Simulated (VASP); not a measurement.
# HgPt (P4/mmm) in VASP: notebook, part 2 of 2

VASP 6.6.1. Earlier steps stand in the parts before.

## (3) Single point, r2SCAN (19.35 Å³/atom)

This run uses another cell than the first one, of 19.35 Å³/atom.

Input file POSCAR:

```
HgPt
1.0
    3.1008717999      0.0000000000      0.0000000000
    0.0000000000      3.1008717999      0.0000000000
    0.0000000000      0.0000000000      4.0247438522
Hg Pt
1 1
Direct
    0.0000000000      0.0000000000      0.0000000000
    0.5000000000      0.5000000000      0.5000000000
```

Input file INCAR.step1:

```
SYSTEM = HgPt
  PREC = Accurate
  ENCUT = 520
  ISMEAR = 0
  SIGMA = 0.1
  LREAL = .FALSE.
  LASPH = .TRUE.
  NELM = 100
  NBANDS = 18
  GGA = PE
  ALGO = Normal
  EDIFF = 1E-4
  LWAVE = .TRUE.
  LCHARG = .FALSE.
```

Input file INCAR.step2:

```
SYSTEM = HgPt
  PREC = Accurate
  ENCUT = 520
  EDIFF = 1E-6
  ISMEAR = 0
  SIGMA = 0.1
  LREAL = .FALSE.
  LASPH = .TRUE.
  NELM = 100
  ALGO = Normal
  ISIF = 2
  LWAVE = .FALSE.
  LCHARG = .FALSE.
  METAGGA = R2SCAN
  LMIXTAU = .TRUE.
  NBANDS = 18
  ISTART = 1
```

Input file KPOINTS:

```
Automatic mesh
0
G
  14 14 12
  0 0 0
```

Potentials or basis: VASP PAW PBE potentials, release 64 (Hg, Pt).

Command:

```console
cat potpaw_PBE.64/Hg/POTCAR potpaw_PBE.64/Pt/POTCAR > POTCAR
cp INCAR.step1 INCAR
mpirun -np 1 vasp_std > vasp.out
cp INCAR.step2 INCAR
mpirun -np 1 vasp_std > vasp.out
```

OUTCAR:

```text
SYSTEM = HgPt
   PREC = Accurate
   ENCUT = 520
   EDIFF = 1E-6
   ISMEAR = 0
   LREAL = .FALSE.
   LASPH = .TRUE.
   NELM = 100
   ISIF = 2
   METAGGA = R2SCAN
   ISTART = 1

 ion  position               nearest neighbor table
   1  0.000  0.000  0.000-   2 2.98   2 2.98   2 2.98   2 2.98   2 2.98   2 2.98   2 2.98   2 2.98

   2  0.500  0.500  0.500-   1 2.98   1 2.98   1 2.98   1 2.98   1 2.98   1 2.98   1 2.98   1 2.98

  LATTYP: Found a simple tetragonal cell.
 ALAT       =     3.1008717999
 C/A-ratio  =     1.2979394544

  Lattice vectors:

 A1 = (   3.1008717999,   0.0000000000,   0.0000000000)
 A2 = (   0.0000000000,   3.1008717999,   0.0000000000)
 A3 = (   0.0000000000,   0.0000000000,   4.0247438522)

Analysis of symmetry for initial positions (statically):
=====================================================================
 Subroutine PRICEL returns:
 Original cell was already a primitive cell.

 Routine SETGRP: Setting up the symmetry group for a
 simple tetragonal supercell.

 Subroutine GETGRP returns: Found 16 space group operations
 (whereof 16 operations were pure point group operations)
 out of a pool of 16 trial point group operations.

The static configuration has the point symmetry D_4h.

Analysis of symmetry for dynamics (positions and initial velocities):
=====================================================================
 Subroutine PRICEL returns:
 Original cell was already a primitive cell.

 Routine SETGRP: Setting up the symmetry group for a
 simple tetragonal supercell.

 Subroutine GETGRP returns: Found 16 space group operations
 (whereof 16 operations were pure point group operations)
 out of a pool of 16 trial point group operations.

The dynamic configuration has the point symmetry D_4h.

 Subroutine INISYM returns: Found 16 space group operations
 (whereof 16 operations are pure point group operations),
 and found     1 'primitive' translations

----------------------------------------------------------------------------------------

                                     Primitive cell

  volume of cell :      38.6995

  direct lattice vectors                    reciprocal lattice vectors
     3.100871800  0.000000000  0.000000000     0.322489953  0.000000000  0.000000000
     0.000000000  3.100871800  0.000000000     0.000000000  0.322489953  0.000000000
     0.000000000  0.000000000  4.024743852     0.000000000  0.000000000  0.248463017

  length of vectors
     3.100871800  3.100871800  4.024743852     0.322489953  0.322489953  0.248463017

  position of ions in fractional coordinates (direct lattice)
     0.000000000  0.000000000  0.000000000
     0.500000000  0.500000000  0.500000000

  ion indices of the primitive-cell ions
   primitive index   ion index
                 1           1
                 2           2

----------------------------------------------------------------------------------------

 KPOINTS: Automatic mesh

Automatic generation of k-mesh.
 Grid dimensions read from file:
 generate k-points for:   14   14   12

 Generating k-lattice:

  Cartesian coordinates                     Fractional coordinates (reciprocal lattice)
     0.023034997  0.000000000  0.000000000     0.071428571  0.000000000  0.000000000
     0.000000000  0.023034997  0.000000000     0.000000000  0.071428571  0.000000000
     0.000000000  0.000000000  0.020705251     0.000000000  0.000000000  0.083333333

  Length of vectors
     0.023034997  0.023034997  0.020705251

  Shift w.r.t. Gamma in fractional coordinates (k-lattice)
     0.000000000  0.000000000  0.000000000

 Subroutine IBZKPT returns following result:
 ===========================================

 Found    252 irreducible k-points:

 Following reciprocal coordinates:
            Coordinates               Weight
  0.000000  0.000000  0.000000      1.000000
  0.071429  0.000000  0.000000      4.000000
  0.142857  0.000000  0.000000      4.000000
  0.214286  0.000000  0.000000      4.000000
  0.285714  0.000000  0.000000      4.000000
  0.357143  0.000000  0.000000      4.000000
[... 16 lines left out ...]
  0.285714  0.214286  0.000000      8.000000
  0.357143  0.214286  0.000000      8.000000
 [... further k-points ...]
   k-points           NKPTS =    252   k-points in BZ     NKDIM =    252   number of bands    NBANDS=     18
   number of dos      NEDOS =    301   number of ions     NIONS =      2
   total plane-waves  NPLWV =  17280
   dimension x,y,z NGX =    24 NGY =   24 NGZ =   30
   dimension x,y,z NGXF=    48 NGYF=   48 NGZF=   60
   ions per type =               1   1
   NGX,Y,Z   is equivalent  to a cutoff of  12.87, 12.87, 12.39 a.u.
   NGXF,Y,Z  is equivalent  to a cutoff of  25.73, 25.73, 24.78 a.u.
 SYSTEM =  HgPt
   PREC   = accura    normal or accurate (medium, high low for compatibility)
   ISTART =      1    job   : 0-new  1-cont  2-samecut
   ICHARG =      0    charge: 1-file 2-atom 10-const
   ISPIN  =      1    spin polarized calculation?
   LNONCOLLINEAR =      F non collinear calculations
   LSORBIT =      F    spin-orbit coupling
   LASPH  =      T    aspherical Exc in radial PAW
   ENCUT  =  520.0 eV  38.22 Ry    6.18 a.u.   5.77  5.77  7.48*2*pi/ulx,y,z
   NELM   =    100;   NELMIN=  2; NELMDL=  0     # of ELM steps
   EDIFF  = 0.1E-05   stopping-criterion for ELM
   LREAL  =      F    real-space projection
   EDIFFG = 0.1E-04   stopping-criterion for IOM
   NSW    =      0    number of steps for IOM
   IBRION =     -1    ionic relax: 0-MD 1-quasi-New 2-CG
   NFREE  =      0    steps in history (QN), initial steepest desc. (CG)
   ISIF   =      2    stress and relaxation
   ISYM   =      2    0-nonsym 1-usesym 2-fastsym
   POTIM  = 0.5000    time-step for ionic-motion
   TEBEG  =    0.0;   TEEND  =   0.0 temperature during run
   PSTRESS=    0.0 pullay stress
   NELECT =      22.0000    total number of electrons
   NUPDOWN=      -1.0000    fix difference up-down
   EMIN   =  10.00;   EMAX   =-10.00  energy-range for DOS
   EFERMI =   0.00;   METHOD = LEGACY
   ISMEAR =     0;   SIGMA  =   0.10  broadening in eV -4-tet -1-fermi 0-gaus
   EFERMI_NEDOS =   21; number of points for ismear=-14 and -15
   IALGO  =     38    algorithm
   IMIX   =      4    mixing-type and parameters
     AMIX     =   0.40;   BMIX     =  1.00
     AMIX_MAG =   1.60;   BMIX_MAG =  1.00
  volume/ion in A,a.u.               =      19.35       130.58
  Fermi-wavevector in a.u.,A,eV,Ry     =   1.356169  2.562788 25.023753  1.839194
  Thomas-Fermi vector in A             =   2.483195
   LORBIT       =      0    0 simple, 1 ext, 2 COOP (PROOUT), +10 PAW based schemes
   METAGGA = R2SCAN    functional components
   LHFCALC =     F    Hartree Fock is set to
   AEXX    =    0.0000 exact exchange contribution
   IVDW    =     0    specifies the selected vdW correction
   LEPSILON=     F    determine dielectric tensor
   LRPA    =     F    only Hartree local field effects (RPA)
 non-spin polarized calculation
 Gauss-broadening in eV      SIGMA  =   0.10
  energy-cutoff  :      520.00
  volume of cell :       38.70
 maximum number of plane-waves:      1060
 NGX is ok and might be reduce to    24
   NGX = 11   NGY = 11   NGZ = 15

 number of electron      21.9999998 magnetization

 Free energy of the ion-electron system (eV)
  ---------------------------------------------------
  ext. energy  EPLUGINS =         0.00000000
  ---------------------------------------------------
  free energy    TOTEN  =      -100.70069836 eV

  energy without entropy =     -100.69785592  energy(sigma->0) =     -100.69927714

 E-fermi :   5.5364     XC(G=0): -12.8291

 val. band max:        5.5326627873   @ k =   0.1429   0.0000   0.2500
 cond. band min:       5.5491191125   @ k =   0.0000   0.0000   0.1667
 fundamental gap:      0.0164563252
 Fermi energy:         5.5364138127

 k-point     1 :       0.0000    0.0000    0.0000
  band No.  band energies     occupation
      1      -3.9789      2.00000
      2      -2.7709      2.00000
      3      -2.4904      2.00000
      4      -1.3999      2.00000
      5      -1.3999      2.00000
      6      -0.9714      2.00000
[... 10 lines left out ...]
     17      20.9620      0.00000
     18      22.5478      0.00000

 k-point     2 :       0.0714    0.0000    0.0000
  band No.  band energies     occupation
      1      -3.8745      2.00000
      2      -2.7293      2.00000
      3      -2.4520      2.00000
      4      -1.4329      2.00000
      5      -1.3870      2.00000
      6      -0.9990      2.00000
[... 10 lines left out ...]
     17      21.0969      0.00000
     18      22.7414      0.00000
[... 442 lines left out ...]
 k-point    24 :       0.3571    0.2143    0.0000
  band No.  band energies     occupation
      1      -2.1874      2.00000
      2      -2.0298      2.00000
      3      -1.8835      2.00000
      4      -1.6667      2.00000
      5      -1.6642      2.00000
      6      -0.0832      2.00000
[... 10 lines left out ...]
     17      18.3376      0.00000
     18      18.8751      0.00000

 [... further k-points ...]
[... 5 lines left out ...]
  --------------------------------------------------------------------------------------
  -------------------------------------------------------------------------------------
  Total       -2.6211291     -2.6211291     -2.5970851      0.0000000     -0.0000000      0.0000000
  in kB     -108.5158356   -108.5158356   -107.5204070      0.0000000     -0.0000000      0.0000000
  external PRESSURE =    -108.1840261 kB  Pullay stress =       0.0000000 kB

 VOLUME and BASIS-vectors are now :
 -----------------------------------------------------------------------------
  energy-cutoff  :      520.00
  volume of cell :       38.70
      direct lattice vectors                 reciprocal lattice vectors
     3.100871800  0.000000000  0.000000000     0.322489953  0.000000000  0.000000000
     0.000000000  3.100871800  0.000000000     0.000000000  0.322489953  0.000000000
     0.000000000  0.000000000  4.024743852     0.000000000  0.000000000  0.248463017

 POSITION                                       TOTAL-FORCE (eV/Angst)
 -----------------------------------------------------------------------------------
      0.00000      0.00000      0.00000         0.000000      0.000000      0.000000
      1.55044      1.55044      2.01237         0.000000      0.000000      0.000000
 -----------------------------------------------------------------------------------
    total drift:                                0.000000      0.000000     -0.000000

  FREE ENERGIE OF THE ION-ELECTRON SYSTEM (eV)
  ---------------------------------------------------
  free  energy   TOTEN  =      -100.7006983555 eV

  energy  without entropy=     -100.6978559163  energy(sigma->0) =     -100.69927714
```

Wall time 4.8 min (1 thread of Intel Xeon 8259CL, shared host); peak memory 0.3 GiB.

Results:

```
Free energy            : -100.7007 eV
Pressure               : -10.8 GPa
Band gap on the k mesh : zero (bands 11 and 12 overlap by 3.57 eV)
```

Stress tensor (GPa, compression positive):
```
-10.85   0.00   0.00
  0.00 -10.85   0.00
  0.00   0.00 -10.75
```

Levels at points of the mesh, in eV from the Fermi level:
```
           k point  band 7  band 8  band 9  band 10  band 11  band 12  band 13  band 14  band 15  band 16
(0.00, 0.00, 0.00)   -3.39   -2.78   -1.13    -1.13    -0.87     1.90     5.71     8.58     8.58    15.23
(0.50, 0.00, 0.00)   -3.51   -3.39   -3.21    -2.04    -1.46     0.73     8.39     9.36     9.62    10.11
(0.50, 0.50, 0.00)   -1.57   -1.57   -1.45    -0.04     0.45     0.45     3.28     4.70     9.36    10.30
(0.00, 0.00, 0.50)   -5.99   -3.70   -2.06    -1.87    -1.87    -0.97    13.07    13.07    13.87    13.87
(0.50, 0.00, 0.50)   -3.09   -1.49   -1.13    -1.10    -1.06    -0.52     2.10     2.64    14.17    14.44
(0.50, 0.50, 0.50)   -3.72   -3.72   -1.48    -0.03     1.35     4.74     5.81     5.81     5.90     5.90
```

Caveat: the cell stands under tension; the PAW data sets were made with another functional, which shifts forces and pressure a little; spin-orbit coupling is left out, which moves the levels of the heavy elements.

## (4) Single point, r2SCAN (16.54 Å³/atom)

This run uses another cell than the first one, of 16.54 Å³/atom.

Input file POSCAR:

```
HgPt
1.0
    2.9425839860      0.0000000000      0.0000000000
    0.0000000000      2.9425839860      0.0000000000
    0.0000000000      0.0000000000      3.8192958645
Hg Pt
1 1
Direct
    0.0000000000      0.0000000000      0.0000000000
    0.5000000000      0.5000000000      0.5000000000
```

Input file INCAR.step1:

```
PREC = Accurate
ENCUT = 520
ISMEAR = 0
SIGMA = 0.1
LREAL = False
LASPH = True
NELM = 80
NBANDS = 18
GGA = PE
ALGO = Normal
EDIFF = 1E-4
LWAVE = True
LCHARG = False
```

Input file INCAR.step2:

```
PREC = Accurate
ENCUT = 520
EDIFF = 1E-6
ISMEAR = 0
SIGMA = 0.1
LREAL = False
LASPH = True
NELM = 80
ALGO = Normal
ISIF = 2
LWAVE = False
LCHARG = False
METAGGA = R2SCAN
LMIXTAU = True
NBANDS = 18
ISTART = 1
```

Input file KPOINTS:

```
regular mesh
0
Gamma
  14 14 12
```

Potentials or basis: VASP PAW PBE potentials, release 64 (Hg, Pt).

Command:

```console
cat potpaw_PBE.64/Hg/POTCAR potpaw_PBE.64/Pt/POTCAR > POTCAR
cp INCAR.step1 INCAR
mpirun -np 1 vasp_std > vasp.out
cp INCAR.step2 INCAR
mpirun -np 1 vasp_std > vasp.out
```

OUTCAR:

```text
PREC = Accurate
   ENCUT = 520
   EDIFF = 1E-6
   ISMEAR = 0
   LREAL = False
   LASPH = True
   NELM = 80
   ISIF = 2
   METAGGA = R2SCAN
   ISTART = 1

 ion  position               nearest neighbor table
   1  0.000  0.000  0.000-   2 2.82   2 2.82   2 2.82   2 2.82   2 2.82   2 2.82   2 2.82   2 2.82

   2  0.500  0.500  0.500-   1 2.82   1 2.82   1 2.82   1 2.82   1 2.82   1 2.82   1 2.82   1 2.82

  LATTYP: Found a simple tetragonal cell.
 ALAT       =     2.9425839860
 C/A-ratio  =     1.2979394582

  Lattice vectors:

[... 192 lines left out ...]
      5       0.0823      2.00000
      6       0.7589      2.00000
[... 481 lines left out ...]
      5      -0.3157      2.00000
      6       1.2813      2.00000
[... 10 lines left out ...]
     17      21.8281      0.00000
     18      22.2162      0.00000

 [... further k-points ...]
[... 5 lines left out ...]
  --------------------------------------------------------------------------------------
  -------------------------------------------------------------------------------------
  Total        2.8907051      2.8907051      3.0105060      0.0000000      0.0000000      0.0000000
  in kB      140.0468487    140.0468487    145.8508750      0.0000000      0.0000000      0.0000000
  external PRESSURE =     141.9815241 kB  Pullay stress =       0.0000000 kB

 VOLUME and BASIS-vectors are now :
 -----------------------------------------------------------------------------
  energy-cutoff  :      520.00
  volume of cell :       33.07
      direct lattice vectors                 reciprocal lattice vectors
     2.942583986  0.000000000  0.000000000     0.339837369  0.000000000  0.000000000
     0.000000000  2.942583986  0.000000000     0.000000000  0.339837369  0.000000000
     0.000000000  0.000000000  3.819295864     0.000000000  0.000000000  0.261828367

 POSITION                                       TOTAL-FORCE (eV/Angst)
 -----------------------------------------------------------------------------------
      0.00000      0.00000      0.00000         0.000000      0.000000      0.000000
      1.47129      1.47129      1.90965         0.000000      0.000000      0.000000
 -----------------------------------------------------------------------------------
    total drift:                                0.000000      0.000000     -0.000000

  FREE ENERGIE OF THE ION-ELECTRON SYSTEM (eV)
  ---------------------------------------------------
  free  energy   TOTEN  =      -100.7174439525 eV

  energy  without entropy=     -100.7149709225  energy(sigma->0) =     -100.71620744
```

OSZICAR.step1:

```text
N       E                     dE             d eps       ncg     rms          rms(c)
DAV:   1     0.149535132645E+03    0.14954E+03   -0.11892E+04  9384   0.121E+03
DAV:   2    -0.309352184525E+01   -0.15263E+03   -0.14488E+03  9458   0.296E+02
DAV:   3    -0.628547996806E+01   -0.31920E+01   -0.31788E+01 10542   0.471E+01
DAV:   4    -0.629760360776E+01   -0.12124E-01   -0.12122E-01 10034   0.268E+00
DAV:   5    -0.629770978725E+01   -0.10618E-03   -0.10618E-03 10086   0.281E-01    0.147E+01
DAV:   6    -0.602912152302E+01    0.26859E+00   -0.39627E-01 10502   0.101E+01    0.101E+01
DAV:   7    -0.598750173931E+01    0.41620E-01   -0.21415E-01  9704   0.395E+00    0.206E+00
DAV:   8    -0.598106205103E+01    0.64397E-02   -0.29849E-02  9746   0.145E+00    0.664E-01
DAV:   9    -0.598049525235E+01    0.56680E-03   -0.31876E-03  9768   0.843E-01    0.151E-01
DAV:  10    -0.598049635221E+01   -0.10999E-05   -0.12571E-04  6994   0.905E-02
   1 F= -.59804964E+01 E0= -.59792077E+01  d E =-.257739E-02
```

It took 4.1 min on 1 thread of Intel Xeon Platinum 8259CL at 2.50GHz (Skylake/Cascade Lake), shared host; peak memory 0.28 GiB.

What came out:

* Free energy: -100.7174 eV
* Pressure: 14.2 GPa
* Band gap on the k mesh: zero (bands 11 and 12 overlap by 4.26 eV)

Caveat: the cell stands under pressure; the PAW data sets were made with another functional, which shifts forces and pressure a little; spin-orbit coupling is left out, which moves the levels of the heavy elements.

## (5) Overview

| cell | gap on the mesh (eV) | pressure (GPa) |
| --- | --- | --- |
| a = 3.063, b = 3.063, c = 3.975 Å, 2 atoms | none | -6.9 |
| a = 3.101, b = 3.101, c = 4.025 Å, 2 atoms | none | -10.8 |
| a = 2.943, b = 2.943, c = 3.819 Å, 2 atoms | none | 14.2 |

Alike in all rows: task single point; level r2SCAN; potentials or basis VASP PAW PBE potentials, release 64 (Hg, Pt); no spin polarisation; k mesh 14 × 14 × 12; cutoff (eV) 520; smearing gaussian 0.1 eV.

Caveats: the PAW data sets were made with another functional, which shifts forces and pressure a little; spin-orbit coupling is left out, which moves the levels of the heavy elements; the cell stands under tension (at least some runs); the cell stands under pressure (at least some runs).

Absolute energies hang on the potentials; compare differences alone.

The gap in the log of VASP goes by the Fermi energy; the results here count the filled bands.